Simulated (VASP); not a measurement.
# How k-mesh and precision settings change a VASP run on SrCl2

Aim: find what the k-mesh and precision settings change for SrCl2, and what they cost. The atoms are off their equilibrium sites, so that forces can be compared too. The series runs use r2SCAN. The k-mesh tried: 2 2 2; 3 3 3; 4 4 4; 5 5 5; 7 7 7; 8 8 8; 10 10 10. The precision settings tried: PREC = Low; PREC = Medium; PREC = Normal; PREC = Single; PREC = Accurate; LREAL = Auto; ADDGRID = .TRUE.; LASPH = .TRUE.. The atoms of the start are displaced at random from the sites of a Fm-3m cell.

Calculated with VASP 6.6.1; r2SCAN; plane waves and PAW (Sr_sv, Cl).

Report form: the programs' logs are mostly left out.

## 1. The structure

It takes space group P1 (No. 1, triclinic). The conventional cell has a = 4.933 Å, b = 4.933 Å, c = 4.933 Å, α = 60.00°, β = 60.00°, γ = 60.00°. Nearest to Sr lie 8 Cl at 2.96 to 3.10 Å. Nearest to Cl lie 4 Sr at 2.98 to 3.08 Å. Cl has 4 Sr at 2.96 to 3.10 Å nearest. Farther neighbours and most contacts between anions are not listed.

As a file:

```xyz
3
Lattice="0.0000 3.4884 3.4884 3.4884 0.0000 3.4884 3.4884 3.4884 0.0000" Properties=species:S:1:pos:R:3 pbc="T T T"
Sr   -0.0033   -0.0364   -0.0347
Cl    1.7607    1.7380    1.7628
Cl    5.2143    5.2494    5.2698
```

## 2. K-mesh: 2 2 2

The sum over the zone converges with the mesh, fast for insulators and slowly for metals. r2SCAN adds the kinetic-energy density, costs more than a GGA and is run with LASPH.

The input, INCAR:

```
SYSTEM = SrCl2
PREC = Accurate
ENCUT = 400
EDIFF = 1E-06
NELM = 100
ISMEAR = -1
SIGMA = 0.05
LREAL = .FALSE.
ALGO = Normal
METAGGA = R2SCAN
LASPH = .TRUE.
NBANDS = 18
LORBIT = 11
LWAVE = .FALSE.
LCHARG = .FALSE.
NCORE = 4
ISIF = 2
```

The input, POSCAR:

```
SrCl2
1.0
    0.0000000000      3.4883500000      3.4883500000
    3.4883500000      0.0000000000      3.4883500000
    3.4883500000      3.4883500000      0.0000000000
Sr Cl
1 2
Direct
   -0.0097240000     -0.0002240000     -0.0007080000
    0.2494120000      0.2559290000      0.2488050000
    0.7603750000      0.7503140000      0.7444680000
```

The input, KPOINTS:

```
Automatic mesh
0
Gamma
2 2 2
0 0 0
```

The projector-augmented-wave data sets are Sr_sv and Cl (PBE family, release 64).

Run with:

```
mpirun -np 4 vasp_std
```

It took 7.4 s on 4 MPI ranks of Intel Xeon 6975P-C (Granite Rapids), shared host; peak memory 0.46 GiB.

The gap is read on the k-mesh alone, so it is an upper bound where the band edges lie off the mesh. The PAW data sets were made with PBE, which is usual practice but a small mismatch for other functionals.

This step gave:

| Quantity | Value |
| --- | --- |
| SCF cycles | 14 |
| electrons | 24 |
| bands | 18 |
| irreducible k-points | 8 |
| symmetry operations | 1 |
| free energy (TOTEN) | -35.64 eV |
| Fermi energy | 1.037 eV |
| pressure | 0.5963 GPa |
| metallic | no |
| valence top at k | 0, 0.5, 0.5 |
| conduction bottom at k | 0, 0, 0 |
| least direct gap at k | 0, 0.5, 0.5 |
| gap on the k-mesh | 5.946 eV |
| least direct gap on the k-mesh | 5.971 eV |

The series starts at -11.8807 eV an atom and 0.60 GPa, after 14 cycles in 7.4 s.

## 3. K-mesh: 3 3 3

Changes to INCAR since step 2:

```diff
@@ -15,3 +15,4 @@
 LCHARG = .FALSE.
-NCORE = 4
+KPAR = 2
+NCORE = 2
 ISIF = 2
```

POSCAR is that of step 2.

The input, KPOINTS:

```
Automatic mesh
0
Gamma
3 3 3
0 0 0
```

Run with:

```
mpirun -np 4 vasp_std
```

The job ended after 9.8 s (4 MPI ranks; peak memory 0.61 GiB).

Against the run before the energy moves by -11.07 meV an atom and the pressure by -0.21 GPa, after 14 cycles in 9.8 s.

## 4. K-mesh: 4 4 4

Changes to INCAR since step 3:

```diff
@@ -15,4 +15,3 @@
 LCHARG = .FALSE.
-KPAR = 2
-NCORE = 2
+KPAR = 4
 ISIF = 2
```

POSCAR is that of step 3.

The input, KPOINTS:

```
Automatic mesh
0
Gamma
4 4 4
0 0 0
```

Run with:

```
mpirun -np 4 vasp_std
```

Elapsed: 17 s, on 4 MPI ranks; peak memory 0.76 GiB; 55 s of CPU time.

Against the run before the energy moves by -0.23 meV an atom while the pressure stays within 0.01 GPa, after 14 cycles in 17 s.

## 5. K-mesh: 5 5 5

INCAR is that of step 4.

POSCAR is that of step 4.

The input, KPOINTS:

```
Automatic mesh
0
Gamma
5 5 5
0 0 0
```

Run with:

```
mpirun -np 4 vasp_std
```

The job ended after 25 s (4 MPI ranks; peak memory 0.83 GiB).

Against the run before the energy moves by -0.05 meV an atom while the pressure stays within 0.01 GPa, after 14 cycles in 25 s.

## 6. K-mesh: 7 7 7

INCAR is that of step 5.

POSCAR is that of step 5.

The input, KPOINTS:

```
Automatic mesh
0
Gamma
7 7 7
0 0 0
```

Run with:

```
mpirun -np 4 vasp_std
```

Elapsed: 56 s, on 4 MPI ranks; peak memory 1.1 GiB; 3.2 min of CPU time.

Against the run before the energy moves by +0.02 meV an atom while the pressure stays within 0.01 GPa, after 14 cycles in 56 s.

## 7. K-mesh: 8 8 8

INCAR is that of step 6.

POSCAR is that of step 6.

The input, KPOINTS:

```
Automatic mesh
0
Gamma
8 8 8
0 0 0
```

Run with:

```
mpirun -np 4 vasp_std
```

It took 77 s on 4 MPI ranks; peak memory 1.4 GiB.

Against the run before the energy moves by -0.02 meV an atom while the pressure stays within 0.01 GPa, after 14 cycles in 77 s.

## 8. K-mesh: 10 10 10

INCAR is that of step 7.

POSCAR is that of step 7.

The input, KPOINTS:

```
Automatic mesh
0
Gamma
10 10 10
0 0 0
```

Run with:

```
mpirun -np 4 vasp_std
```

The job ended after 2.2 min (4 MPI ranks; peak memory 2.2 GiB; 8.8 min of CPU time).

Against the run before the energy stays within 0.01 meV an atom and the pressure within 0.01 GPa, after 14 cycles in 2.2 min.

## 9. The k-mesh series as a table

This step: convergence of r2SCAN results with the mesh; plane waves and PAW (VASP 6.6.1).

This step runs nothing: it gathers the runs above.

Differences are taken from the run with 10 10 10. Results of the series, by row:

```tsv
setting	status	energy less the reference (meV/atom)	pressure (GPa)	largest force difference (meV/Å)	gap (eV)	SCF cycles	wall time (s)
2 2 2	converged	11.34	0.5963	8.421	5.946	14	7.4
3 3 3	converged	0.2656	0.3861	0.187	6.136	14	9.8
4 4 4	converged	0.03895	0.3822	0.009	5.954	14	16.8
5 5 5	converged	-0.008637	0.3792	0.007	6.024	14	25
7 7 7	converged	0.01397	0.3809	0.003	5.989	14	56
8 8 8	converged	-0.002463	0.3803	0.005	5.954	14	77
10 10 10	converged	0	0.3806	0	5.954	14	134
```

## 10. Precision settings: PREC = Low

This step: r2SCAN; plane waves and PAW (Sr_sv, Cl) (VASP 6.6.1).

PREC sets the FFT grids, and LREAL, ADDGRID and LASPH trade speed for accuracy.

Changes to INCAR since step 8:

```diff
@@ -1,3 +1,3 @@
 SYSTEM = SrCl2
-PREC = Accurate
+PREC = Low
 ENCUT = 400
```

POSCAR is that of step 8.

The input, KPOINTS:

```
Automatic mesh
0
Gamma
7 7 7
0 0 0
```

Run with:

```
mpirun -np 4 vasp_std
```

Wall time 27 s (4 MPI ranks); peak memory 0.93 GiB; 97 s of CPU time.

Numbers from this step:

```
irreducible k-points           : 172
Fermi energy                   : 0.8837 eV
pressure                       : 0.3776 GPa
valence top at k               : 0, -0.4286, 0.4286
least direct gap at k          : 0, 0.4286, 0.4286
gap on the k-mesh              : 5.985 eV
least direct gap on the k-mesh : 6.181 eV
```

The series starts at -11.8935 eV an atom and 0.38 GPa, after 14 cycles in 27 s.

## 11. Precision settings: PREC = Medium

Changes to INCAR since step 10:

```diff
@@ -1,3 +1,3 @@
 SYSTEM = SrCl2
-PREC = Low
+PREC = Medium
 ENCUT = 400
```

POSCAR is that of step 10.

KPOINTS is that of step 10.

Run with:

```
mpirun -np 4 vasp_std
```

Wall time 27 s (4 MPI ranks); peak memory 0.97 GiB.

Against the first of the series the energy moves by +0.62 meV an atom while the pressure stays within 0.01 GPa, after 14 cycles in 27 s.

## 12. Precision settings: PREC = Normal

Changes to INCAR since step 11:

```diff
@@ -1,3 +1,3 @@
 SYSTEM = SrCl2
-PREC = Medium
+PREC = Normal
 ENCUT = 400
```

POSCAR is that of step 11.

KPOINTS is that of step 11.

Run with:

```
mpirun -np 4 vasp_std
```

Elapsed: 27 s, on 4 MPI ranks; peak memory 1 GiB; 1.7 min of CPU time.

Against the first of the series the energy moves by +1.44 meV an atom while the pressure stays within 0.01 GPa, after 14 cycles in 27 s.

## 13. Precision settings: PREC = Single

Changes to INCAR since step 12:

```diff
@@ -1,3 +1,3 @@
 SYSTEM = SrCl2
-PREC = Normal
+PREC = Single
 ENCUT = 400
```

POSCAR is that of step 12.

KPOINTS is that of step 12.

Run with:

```
mpirun -np 4 vasp_std
```

It took 48 s on 4 MPI ranks; peak memory 0.98 GiB.

Against the first of the series the energy moves by +1.34 meV an atom and the pressure by -0.02 GPa, after 14 cycles in 48 s.

## 14. Precision settings: PREC = Accurate

Changes to INCAR since step 13:

```diff
@@ -1,3 +1,3 @@
 SYSTEM = SrCl2
-PREC = Single
+PREC = Accurate
 ENCUT = 400
```

POSCAR is that of step 13.

KPOINTS is that of step 13.

Run with:

```
mpirun -np 4 vasp_std
```

Run time: 49 s. Hardware: 4 MPI ranks; peak memory 1.2 GiB; 3.2 min of CPU time.

Against the first of the series the energy moves by +1.45 meV an atom while the pressure stays within 0.01 GPa, after 14 cycles in 49 s.

## 15. Precision settings: LREAL = Auto

Changes to INCAR since step 14:

```diff
@@ -7,3 +7,3 @@
 SIGMA = 0.05
-LREAL = .FALSE.
+LREAL = Auto
 ALGO = Normal
```

POSCAR is that of step 14.

KPOINTS is that of step 14.

Run with:

```
mpirun -np 4 vasp_std
```

Wall time 59 s (4 MPI ranks); peak memory 0.97 GiB.

Against PREC = Accurate, on which this run builds, the energy moves by -0.30 meV an atom while the pressure stays within 0.01 GPa, after 14 cycles in 59 s.

## 16. Precision settings: ADDGRID on

Changes to INCAR since step 15:

```diff
@@ -7,3 +7,3 @@
 SIGMA = 0.05
-LREAL = Auto
+LREAL = .FALSE.
 ALGO = Normal
@@ -17 +17,2 @@
 ISIF = 2
+ADDGRID = .TRUE.
```

POSCAR is that of step 15.

KPOINTS is that of step 15.

Run with:

```
mpirun -np 4 vasp_std
```

Wall time 53 s (4 MPI ranks); peak memory 1.5 GiB; 3.4 min of CPU time.

Against PREC = Accurate, on which this run builds, the energy stays within 0.01 meV an atom and the pressure within 0.01 GPa, after 14 cycles in 53 s.

## 17. Precision settings: LASPH on

Changes to INCAR since step 16:

```diff
@@ -17,2 +17 @@
 ISIF = 2
-ADDGRID = .TRUE.
```

POSCAR is that of step 16.

KPOINTS is that of step 16.

Run with:

```
mpirun -np 4 vasp_std
```

Elapsed: 53 s, on 4 MPI ranks; peak memory 1.1 GiB; 3.2 min of CPU time.

LASPH is on in all runs of this series, so this run repeats PREC = Accurate.

## 18. The precision settings series as a table

This step: convergence of r2SCAN results with the precision; plane waves and PAW (VASP 6.6.1).

No new run; the numbers come from the runs before.

Differences are taken from the run with PREC = Normal. Results of the series, by row:

```tsv
setting	status	energy less the reference (meV/atom)	pressure (GPa)	largest force difference (meV/Å)	gap (eV)	SCF cycles	wall time (s)
PREC = Low	converged	-1.44	0.3776	15.92	5.985	14	27
PREC = Medium	converged	-0.8229	0.38	16.83	5.99	14	27
PREC = Normal	converged	0	0.3809	0	5.989	14	27
PREC = Single	converged	-0.1024	0.3625	4.654	5.989	14	48
PREC = Accurate	converged	0.01184	0.3809	2.43	5.989	14	49
LREAL = Auto	converged	-0.2891	0.3815	2.454	5.989	14	59
ADDGRID = .TRUE.	converged	0.0127	0.3808	2.428	5.989	14	53
LASPH = .TRUE.	converged	0.01184	0.3809	2.43	5.989	14	53
```

## 19. Outcome

- k-mesh from which the energy stays within 10 meV/atom of the reference: 3 3 3
- k-mesh from which the energy stays within 1 meV/atom of the reference: 3 3 3
- k-mesh from which the pressure stays within 0.2 GPa of the reference: 3 3 3
- spread of the pressure over the k-mesh: 0.217 GPa
- spread of the energy over the k-mesh: 11.3 meV/atom
- spread of the pressure over the precision settings: 0.0190 GPa
- spread of the energy over the precision settings: 1.45 meV/atom

**Reading.** From 3 3 3 on, the energy stays within 1 meV an atom of the reference, at 7.3 % of its time. The pressure holds within 0.2 GPa from 3 3 3 on. The gap in the table jumps with the points that each mesh happens to hold, and is no measure of convergence. Among the precision settings, PREC = Low moves the energy most against PREC = Accurate (-1.5 meV an atom), and PREC = Single the pressure (-0.02 GPa). The fastest converged run is PREC = Low, at 27 s against 49 s; on a shared host such times are rough. LREAL = Auto is slower here: projection in real space pays only in large cells. Differences are taken from the run with 10 10 10, which is itself not the exact limit.

[Lines on the potential files, build, host, timing and source positions are cut from VASP's logs without a mark.]

[Logs are printed without paths, hosts, clocks, repeated set-up lines and the standing remarks that a program may print on its own settings, such as how far it seeks lower states.]

[Hosts, paths, dates, database ids (printed as entryN), source tags and the programs' standing remarks are cut or masked in the printed files.]

[A measured line is paired with the nearest computed mode of its activity, which favours agreement.]

[In band tables of VASP the shares of atoms and orbitals are scaled to a sum of 1 inside the atoms' spheres.]
